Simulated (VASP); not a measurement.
# Si (I4_1/amd) in VASP: further runs, part 2 of 2

VASP 6.6.1. Earlier steps stand in the parts before.

## (3) Single point, PBE (22.42 Å³/atom)

File INCAR:

```
SYSTEM = Si
  PREC = Accurate
  ENCUT = 520
  EDIFF = 1E-6
  ISMEAR = 0
  SIGMA = 0.05
  LREAL = .FALSE.
  LASPH = .TRUE.
  NELM = 60
  ALGO = Normal
  ISIF = 2
  LWAVE = .FALSE.
  LCHARG = .FALSE.
  GGA = PE
  NBANDS = 11
```

File KPOINTS:

```
Automatic mesh
0
G
  10 10 10
  0 0 0
```

File POSCAR:

```
Si
1.0
    0.0000000000      2.9241047017      2.6217522756
    2.9241047017      0.0000000000      2.6217522756
    2.9241047017      2.9241047017      0.0000000000
Si
2
Direct
    0.5000000000      0.5000000000      0.5000000000
    0.7500000000      0.7500000000      0.7500000000
```

Potentials or basis: VASP PAW PBE potentials, release 64 (Si).

Started as:

```console
$ cat potpaw_PBE.64/Si/POTCAR > POTCAR
$ mpirun -np 1 vasp_std > vasp.out
```

OUTCAR:

```text
SYSTEM = Si
   PREC = Accurate
   ENCUT = 520
   EDIFF = 1E-6
   ISMEAR = 0
   LREAL = .FALSE.
   LASPH = .TRUE.
   NELM = 60
   ISIF = 2
   GGA = PE

 ion  position               nearest neighbor table
   1  0.500  0.500  0.500-   2 2.45   2 2.45   2 2.45   2 2.45
   2  0.750  0.750  0.750-   1 2.45   1 2.45   1 2.45   1 2.45

  LATTYP: Found a body centered tetragonal cell.
 ALAT       =     4.1353085269
 C/A-ratio  =     1.2679838801

  Lattice vectors:

 A1 = (   0.0000000000,  -2.9241047017,  -2.6217522756)
[... 517 lines left out ...]
      7      11.2461      0.00000
      8      11.2568      0.00000
      9      14.6017      0.00000
     10      14.6375      0.00000
     11      16.6568      0.00000

 [... further k-points ...]
[... 5 lines left out ...]
  --------------------------------------------------------------------------------------
  -------------------------------------------------------------------------------------
  Total       -2.7202419     -2.7202419     -0.3526787      0.0000000      0.0000000     -0.0000000
  in kB      -97.2099277    -97.2099277    -12.6032436      0.0000000      0.0000000     -0.0000000
  external PRESSURE =     -69.0076997 kB  Pullay stress =       0.0000000 kB

 VOLUME and BASIS-vectors are now :
 -----------------------------------------------------------------------------
  energy-cutoff  :      520.00
  volume of cell :       44.83
      direct lattice vectors                 reciprocal lattice vectors
     0.000000000  2.924104702  2.621752276    -0.170992509  0.170992509  0.190712145
     2.924104702  0.000000000  2.621752276     0.170992509 -0.170992509  0.190712145
     2.924104702  2.924104702  0.000000000     0.170992509  0.170992509 -0.190712145

 POSITION                                       TOTAL-FORCE (eV/Angst)
 -----------------------------------------------------------------------------------
      2.92410      2.92410      2.62175         0.000000      0.000000      0.000000
      4.38616      4.38616      3.93263        -0.000000     -0.000000     -0.000000
 -----------------------------------------------------------------------------------
    total drift:                                0.000000     -0.000000     -0.000000

  FREE ENERGIE OF THE ION-ELECTRON SYSTEM (eV)
  ---------------------------------------------------
  free  energy   TOTEN  =       -10.6674801233 eV

  energy  without entropy=      -10.6673771255  energy(sigma->0) =      -10.66742862
```

OSZICAR:

```text
N       E                     dE             d eps       ncg     rms          rms(c)
DAV:   1     0.873472385668E+01    0.87347E+01   -0.32012E+03  2244   0.579E+02
DAV:   2    -0.101863820633E+02   -0.18921E+02   -0.18252E+02  2906   0.851E+01
DAV:   3    -0.107833857716E+02   -0.59700E+00   -0.59555E+00  2893   0.135E+01
DAV:   4    -0.107880875990E+02   -0.47018E-02   -0.47011E-02  2728   0.151E+00
DAV:   5    -0.107881415967E+02   -0.53998E-04   -0.53996E-04  2823   0.152E-01    0.416E+00
DAV:   6    -0.107069103771E+02    0.81231E-01   -0.41366E-02  2557   0.843E-01    0.251E+00
DAV:   7    -0.106660234568E+02    0.40887E-01   -0.88560E-02  2576   0.134E+00    0.137E-01
DAV:   8    -0.106672631815E+02   -0.12397E-02   -0.46197E-03  2573   0.355E-01    0.709E-02
DAV:   9    -0.106674610909E+02   -0.19791E-03   -0.21535E-04  2802   0.873E-02    0.510E-02
DAV:  10    -0.106674794642E+02   -0.18373E-04   -0.17700E-05  2686   0.243E-02    0.408E-03
DAV:  11    -0.106674801233E+02   -0.65913E-06   -0.14763E-06  2781   0.628E-03
   1 F= -.10667480E+02 E0= -.10667429E+02  d E =-.102998E-03
```

stdout:

```text
POSCAR found type information on POSCAR Si
 POSCAR found :  1 types and       2 ions
 scaLAPACK will be used
 LDA part: xc-table for (Slater+PW92), standard interpolation
 POSCAR, INCAR and KPOINTS ok, starting setup
 FFT: planning ... GRIDC
 FFT: planning ... GRID_SOFT
 FFT: planning ... GRID
 WAVECAR not read
 entering main loop
```

It took 20 s on 1 thread of AMD EPYC 9R45 (Zen 5), shared host; peak memory 0.16 GiB.

What came out:

- Free energy: -10.6675 eV
- Pressure: -6.9 GPa
- Band gap on the k mesh: zero (bands 4 and 5 overlap by 0.28 eV)

Caveat: the cell stands under tension; semilocal functionals underestimate gaps, so a narrow gap can read as zero.

## (4) Single point, PBE (22.42 Å³/atom)

File INCAR:

```
SYSTEM = Si
PREC     = Accurate       ! precision mode
ENCUT    = 520            ! plane-wave cutoff, eV
EDIFF    = 1E-6           ! SCF threshold, eV
ISMEAR   = 0              ! smearing method
SIGMA    = 0.05           ! smearing width, eV
LREAL    = .FALSE.        ! projectors in reciprocal space
LASPH    = .TRUE.         ! aspherical terms in the spheres
NELM     = 100            ! most SCF steps
ALGO     = Normal         ! electronic algorithm
ISIF     = 2              ! what is computed and relaxed
LWAVE    = .FALSE.        ! write WAVECAR
LCHARG   = .FALSE.        ! write CHGCAR
GGA      = PE             ! functional
NBANDS   = 11             ! bands
```

KPOINTS is that of step 3.

File POSCAR:

```
Si
1.0
    0.0000000000      2.7188314432      3.0325845918
    2.7188314432      0.0000000000      3.0325845918
    2.7188314432      2.7188314432      0.0000000000
Si
2
Direct
    0.5000000000      0.5000000000      0.5000000000
    0.7500000000      0.7500000000      0.7500000000
```

Started as:

```console
$ cat potpaw_PBE.64/Si/POTCAR > POTCAR
$ mpirun -np 1 vasp_std > vasp.out
```

Run time: 21 s. Hardware: 1 thread of AMD EPYC 9R45 (Zen 5), shared host; peak memory 0.15 GiB.

It converged, with:

- Free energy: -10.6453 eV
- Pressure: -6.8 GPa
- Band gap on the k mesh: 0.19 eV (least direct gap 1.42 eV)

Stress tensor (GPa, compression positive):
```
 -2.91   0.00   0.00
  0.00  -2.91   0.00
  0.00   0.00 -14.64
```

Levels at points of the mesh, in eV from the valence-band top:
```
           k point  band 2  band 3  band 4  band 5  band 6  band 7
(0.00, 0.00, 0.00)   -0.82    0.00    0.00    1.66    2.14    2.14
(0.50, 0.00, 0.00)   -6.76   -1.86   -0.87    0.55    3.09    3.45
(0.50, 0.50, 0.00)   -8.11   -2.32   -2.32    1.19    1.19    8.84
(0.50, 0.00, 0.50)   -7.56   -3.06   -3.06    0.37    0.37    8.11
```

Caveat: the cell stands under tension. A k mesh can miss the band edges.

## (5) Overview

| cell | gap on the mesh (eV) | pressure (GPa) |
| --- | --- | --- |
| a = 3.965, b = 3.965, c = 4.036 Å, angles 59.4, 59.4, 61.2°, 2 atoms | 0.40 | -6.7 |
| a = 3.927, b = 3.927, c = 4.135 Å, angles 58.2, 58.2, 63.5°, 2 atoms | none | -6.9 |
| a = 4.073, b = 4.073, c = 3.845 Å, angles 61.8, 61.8, 56.3°, 2 atoms | 0.19 | -6.8 |

Alike in all rows: task single point; level PBE; potentials or basis VASP PAW PBE potentials, release 64 (Si); no spin polarisation; k mesh 10 × 10 × 10; cutoff (eV) 520; smearing gaussian 0.05 eV.

Caveats: the cell stands under tension; semilocal functionals underestimate gaps, so a narrow gap can read as zero (at least some runs).

Absolute energies hang on the potentials; compare differences alone.
